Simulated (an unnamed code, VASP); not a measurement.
# TaN: VASP beside the unnamed code, part 2 of 2

Wanted: the spread between two codes on one cell, functional and k mesh. The structure shown is the end of the unnamed-code relaxation below.

VASP 6.6.1 and the unnamed code.

So far. Step 3 (VASP: single point, PBEsol, pair 1): The run ends at a pressure of -6.60 GPa, with forces up to 0.015 eV/Å.

### Step 5. The unnamed code: relaxation, PBEsol

Level of this step: the unnamed code beside VASP: Kohn-Sham DFT, plane waves, PBEsol (unnamed code).

This run makes the geometry at which the two programs are then compared. The cell compared in this pair holds 66.14 Å³, against 68.74 Å³ for the pair before.

The structure compared here is the end of the unnamed-code relaxation.

Input file input.yaml:

```yaml
crystal:
  lattice:
    - [5.2017538894, 0.0, 0.0]
    - [-2.6008769447, 4.5048510125, 0.0]
    - [0.0, 0.0, 2.8091407563]
  atoms:
    - { symbol: "N", position: [0.3925104548, -2.8e-09, 0.0] }
    - { symbol: "N", position: [0.6074895498, 0.6074895498, 0.0] }
    - { symbol: "N", position: [-2.8e-09, 0.3925104548, 0.0] }
    - { symbol: Ta, position: [0.3333333287, 0.6666666604, 0.5] }
    - { symbol: Ta, position: [0.6666666604, 0.3333333287, 0.5] }
    - { symbol: Ta, position: [9.1e-09, 9.1e-09, 0.0] }
kpoints:
  mp_grid: { grid: [9, 9, 12] }
hamiltonian:
  xc: pbesol
  pseudopotentials: { kind: paw, paw: { folder: soft_1 }, xc_functional: pbe }
scf:
  occupations: { method: methfessel_paxton, width: 0.2 }
output:
  forces: true
  stress: true
  eigenvalues: true
relax:
  adjacent_minimum: "off"
  f_tol: 0.001
  max_steps: 60
  cell: { stress_tol: 0.01, fix: [c, angles] }
```

Run with:

```sh
$ dft run input.yaml --threads 8 --pin off --max-ram 16384MiB --backend cpu --events-out ev --progress --plain --runs-dir out
```

Numbers of over 12 decimals in the logs are rounded to 6 here.

The program printed:

```text
[...]
Crystal: 6 atoms, lattice volume = 65.827 Å³
Basis set: ecut = 420 eV, 1275 PW (Γ), exchange–correlation on 72×72×40 points (8 copies of the dense FFT grid, shifted against one another)
Bands: 33, of which v1, the nominal top of the filled ones, is band 27 counted from 1 (26 counted from 0)
Symmetry: 4 space group operations
k-points: 175 of 972 (time reversal used)
[...]
- [5.213935, -1.610386199259494e-19, 0]
    - [-2.606968, 4.515400, 0]
    - [0, 0, 2.8091407563]
  atoms:
    - { symbol: N, position: [0.391996, 2.7533131947271072e-8, 0] }
    - { symbol: N, position: [0.608004, 0.608004, 0] }
    - { symbol: N, position: [2.7533131913282105e-8, 0.391996, 0] }
    - { symbol: Ta, position: [0.333333, 0.666667, 0.5] }
    - { symbol: Ta, position: [0.666667, 0.333333, 0.5] }
    - { symbol: Ta, position: [-3.4505929653238094e-8, -3.45059296532438e-8, 0] }
[key lines of the parts left out:]
SCF converged after 5 iterations
Free energy (F): -30565.622028 eV
Fermi energy:    20.196926 eV
P = ⅓ Tr σ = 6.7903 GPa (67.903 kbar)
```

Elapsed: 26 s, on 8 threads of Arm Neoverse V2, shared host; peak memory 0.65 GiB.

### Step 6. VASP: single point, PBEsol, pair 2

The same cell, functional, mesh and smearing now go to VASP, with its own data sets.

Input file INCAR:

```
SYSTEM = TaN
PREC = Accurate
ENCUT = 600
EDIFF = 1E-06
NELM = 120
ISMEAR = 1
SIGMA = 0.2
LREAL = .FALSE.
ALGO = Normal
GGA = PS
NBANDS = 30
LASPH = .TRUE.
LORBIT = 11
LWAVE = .FALSE.
LCHARG = .FALSE.
ISIF = 2
GGA_COMPAT = .FALSE.
KPAR = 2
```

Input file POSCAR:

```
TaN
1.0
    5.2139351759      0.0000000000      0.0000000000
   -2.6069675880      4.5154003160      0.0000000000
    0.0000000000      0.0000000000      2.8091407563
N Ta
3 3
Direct
    0.3919963852      0.0000000275      0.0000000000
    0.6080035811      0.6080035811      0.0000000000
    0.0000000275      0.3919963852      0.0000000000
    0.3333333439      0.6666666968      0.5000000000
    0.6666666968      0.3333333439      0.5000000000
    0.9999999655      0.9999999655      0.0000000000
```

Input file KPOINTS:

```
Automatic mesh
0
Gamma
9 9 12
0 0 0
```

PAW data sets: N and Ta_pv (PBE family, release 64).

Run with:

```sh
$ mpirun -np 2 vasp_std
```

The program printed:

```text
[banner, memory and clock lines left out]
running    2 mpi-ranks, on    1 nodes
[...]
[... a notice as in an earlier step ...]

 LDA part: xc-table for (Slater+PW92), standard interpolation
 POSCAR, INCAR and KPOINTS ok, starting setup
[...]
entering main loop
       N       E                     dE             d eps       ncg     rms          rms(c)
DAV:   1     0.481139253658E+03    0.48114E+03   -0.28859E+04  5040   0.188E+03
DAV:   2    -0.464622507400E+02   -0.52760E+03   -0.50825E+03  5726   0.520E+02
DAV:   3    -0.795905222334E+02   -0.33128E+02   -0.32553E+02  6180   0.123E+02
DAV:   4    -0.803198605421E+02   -0.72934E+00   -0.72435E+00  6250   0.177E+01
[...]
DAV:  12    -0.713236154959E+02    0.34871E-04   -0.23921E-04  6358   0.941E-02    0.143E-02
DAV:  13    -0.713236150565E+02    0.43935E-06   -0.15348E-05  5820   0.234E-02    0.507E-03
DAV:  14    -0.713236149196E+02    0.13686E-06   -0.11775E-06  3984   0.867E-03
   1 F= -.71323615E+02 E0= -.71324129E+02  d E =0.154097E-02
```

From OUTCAR (step 6):

```text
  Total        0.4267761      0.4267761      8.8037513     -0.0000000      0.0000000      0.0000000
  in kB       10.3389232     10.3389232    213.2764774     -0.0000000      0.0000000      0.0000000
  external PRESSURE =      77.9847746 kB  Pullay stress =       0.0000000 kB

 POSITION                                       TOTAL-FORCE (eV/Angst)
 -----------------------------------------------------------------------------------
      2.04384      0.00000      0.00000        -0.002150      0.000000     -0.000000
      1.58505      2.74538      0.00000         0.001075      0.001862      0.000000
     -1.02192      1.77002      0.00000         0.001075     -0.001862     -0.000000
     -0.00000      3.01027      1.40457        -0.000000      0.000000      0.000000
      2.60697      1.50513      1.40457        -0.000000      0.000000      0.000000
      2.60697      4.51540      0.00000        -0.000000      0.000000      0.000000
 -----------------------------------------------------------------------------------
    total drift:                                0.000010      0.000017      0.000000

  FREE ENERGIE OF THE ION-ELECTRON SYSTEM (eV)
  ---------------------------------------------------
  free  energy   TOTEN  =       -71.3236149196 eV

  energy  without entropy=      -71.3251558856  energy(sigma->0) =      -71.32412857

[... 1 part as in an earlier step ...]

[... 2 further parts left out ...]
[key lines of the parts left out:]
E-fermi :   8.5945
```

The run ends at a pressure of 7.80 GPa, with forces up to 0.0022 eV/Å.

### Step 7. Comparison

What differs besides the data sets and the points named for the pairs above, as far as they apply: the data sets hold 54 valence electrons in the unnamed code (on its PAW soft_1 files) and 48 in VASP. Total energies have different zeros and are not compared.

The two programs side by side:

| quantity | unnamed code | VASP | difference |
| --- | --- | --- | --- |
| pressure (GPa) | 6.79 | 7.80 | -1.01 |

The largest component of a force difference here is 2 meV/Å.

### Step 8. The unnamed code: relaxation, PBEsol

This run makes the geometry at which the two programs are then compared. The cell compared in this pair holds 66.87 Å³, against 66.14 Å³ for the pair before.

The structure compared here is the end of the unnamed-code relaxation.

input.yaml, the sections that differ from step 5:

```yaml
crystal:
  lattice:
    - [5.1776819493, 0.0, 0.0]
    - [-2.5888409747, 4.4840041008, 0.0]
    - [0.0, 0.0, 2.8670611843]
  atoms:
    - { symbol: "N", position: [0.3934597894, 0.0, 0.0] }
    - { symbol: "N", position: [0.6065402106, 0.6065402106, 0.0] }
    - { symbol: "N", position: [0.0, 0.3934597894, 0.0] }
    - { symbol: Ta, position: [0.3333333333, 0.6666666667, 0.5] }
    - { symbol: Ta, position: [0.6666666667, 0.3333333333, 0.5] }
    - { symbol: Ta, position: [0.0, 0.0, 0.0] }
# kpoints, hamiltonian, scf, output, relax: as in step 5
```

Run with:

```sh
$ dft run input.yaml --threads 8 --pin off --max-ram 16384MiB --backend cpu --events-out ev --progress --plain --runs-dir out
```

The program printed:

```text
[...]
Crystal: 6 atoms, lattice volume = 66.564 Å³
Basis set: ecut = 420 eV, 1287 PW (Γ), exchange–correlation on 72×72×40 points (8 copies of the dense FFT grid, shifted against one another)
Bands: 33, of which v1, the nominal top of the filled ones, is band 27 counted from 1 (26 counted from 0)
Symmetry: 4 space group operations
k-points: 175 of 972 (time reversal used)
[...]
- [5.189702, 2.893457257720687e-11, 0]
    - [-2.594851, 4.494414, 0]
    - [0, 0, 2.8670611843]
  atoms:
    - { symbol: N, position: [0.392994, -3.749052815144512e-8, 0] }
    - { symbol: N, position: [0.607006, 0.607006, 0] }
    - { symbol: N, position: [-3.7490528181916005e-8, 0.392994, 0] }
    - { symbol: Ta, position: [0.333333, 0.666667, 0.5] }
    - { symbol: Ta, position: [0.666667, 0.333333, 0.5] }
    - { symbol: Ta, position: [6.480913816729363e-8, 6.480913816728588e-8, 0] }
[key lines of the parts left out:]
SCF converged after 5 iterations
Free energy (F): -30565.733821 eV
Fermi energy:    19.949916 eV
P = ⅓ Tr σ = 2.1064 GPa (21.064 kbar)
```

Elapsed: 27 s, on 8 threads of Arm Neoverse V2, shared host; peak memory 0.65 GiB.

### Step 9. VASP: single point, PBEsol, pair 3

The same cell, functional, mesh and smearing now go to VASP, with its own data sets.

INCAR is that of step 6.

Input file POSCAR:

```
TaN
1.0
    5.1897024537      0.0000000000      0.0000000000
   -2.5948512269      4.4944141630      0.0000000000
    0.0000000000      0.0000000000      2.8670611843
N Ta
3 3
Direct
    0.3929941227      0.9999999625      0.0000000000
    0.6070059354      0.6070059354      0.0000000000
    0.9999999625      0.3929941227      0.0000000000
    0.3333333197      0.6666665948      0.5000000000
    0.6666665948      0.3333333197      0.5000000000
    0.0000000648      0.0000000648      0.0000000000
```

KPOINTS is that of step 6.

Run with:

```sh
$ mpirun -np 2 vasp_std
```

The program printed:

```text
[... set-up lines as in an earlier step ...]
 entering main loop
       N       E                     dE             d eps       ncg     rms          rms(c)
DAV:   1     0.478560166069E+03    0.47856E+03   -0.28692E+04  5040   0.187E+03
DAV:   2    -0.476923507057E+02   -0.52625E+03   -0.50661E+03  5776   0.516E+02
DAV:   3    -0.798629664495E+02   -0.32171E+02   -0.31627E+02  6130   0.122E+02
DAV:   4    -0.805446508231E+02   -0.68168E+00   -0.67646E+00  6240   0.172E+01
[...]
DAV:  12    -0.714404149116E+02    0.36397E-04   -0.25399E-04  6328   0.965E-02    0.148E-02
DAV:  13    -0.714404144208E+02    0.49078E-06   -0.16403E-05  6052   0.241E-02    0.515E-03
DAV:  14    -0.714404142965E+02    0.12428E-06   -0.10333E-06  3988   0.811E-03
   1 F= -.71440414E+02 E0= -.71441404E+02  d E =0.296812E-02
```

From OUTCAR (step 9):

```text
  Total        0.4101097      0.4101097      2.9973705     -0.0000000      0.0000000      0.0000000
  in kB        9.8255789      9.8255789     71.8122448     -0.0000000      0.0000000      0.0000000
  external PRESSURE =      30.4878009 kB  Pullay stress =       0.0000000 kB

 POSITION                                       TOTAL-FORCE (eV/Angst)
 -----------------------------------------------------------------------------------
     -0.55533      4.49441      0.00000         0.001910     -0.000000      0.000000
      1.57509      2.72814      0.00000        -0.000955     -0.001654     -0.000000
      4.16994      1.76628      0.00000        -0.000955      0.001654      0.000000
      0.00000      2.99628      1.43353        -0.000000     -0.000000      0.000000
      2.59485      1.49814      1.43353        -0.000000     -0.000000      0.000000
      0.00000      0.00000      0.00000        -0.000000     -0.000000      0.000000
 -----------------------------------------------------------------------------------
    total drift:                               -0.000020     -0.000034     -0.000000

  FREE ENERGIE OF THE ION-ELECTRON SYSTEM (eV)
  ---------------------------------------------------
  free  energy   TOTEN  =       -71.4404142965 eV

  energy  without entropy=      -71.4433824154  energy(sigma->0) =      -71.44140367

[... 1 part as in an earlier step ...]

[... 2 further parts left out ...]
[key lines of the parts left out:]
E-fermi :   8.4738
```

The run ends at a pressure of 3.05 GPa, with forces up to 0.0019 eV/Å.

### Step 10. Comparison

What differs besides the data sets and the points named for the pairs above, as far as they apply: the data sets hold 54 valence electrons in the unnamed code (on its PAW soft_1 files) and 48 in VASP. Total energies have different zeros and are not compared.

Both answers:

| quantity | unnamed code | VASP | difference |
| --- | --- | --- | --- |
| pressure (GPa) | 2.11 | 3.05 | -0.94 |

### Step 11. Summary of results

```yaml
difference_in_pressure_single_point_pbesol_pair_1: -0.82 GPa
difference_in_pressure_single_point_pbesol_pair_2: -1.0 GPa
difference_in_pressure_single_point_pbesol_pair_3: -0.94 GPa
```

What this shows: The difference in pressure is -1.0 GPa (single point, PBEsol, pair 2), at about the 1 GPa picked in this series as the mark of a large difference. The data sets hold unlike numbers of valence electrons (54 in the unnamed code and 48 in VASP), so part of the differences may come from the potentials. What causes the difference of the single point, PBEsol, pair 2 pair stays open here. 3 further pairs of this series are not shown here. Such differences can come from data sets, numerical settings and the points named under the comparisons, not from the functional's error against experiment.

[Lines on the potential files, build, host, timing and source positions are cut from VASP's logs without a mark.]

[Logs are printed without paths, hosts, clocks, repeated set-up lines and the standing remarks that a program may print on its own settings, such as how far it seeks lower states.]

[Hosts, paths, dates, database ids (printed as entryN), source tags and the programs' standing remarks are cut or masked in the printed files.]

[VASP runs that did not converge can be left out without a line of their own.]
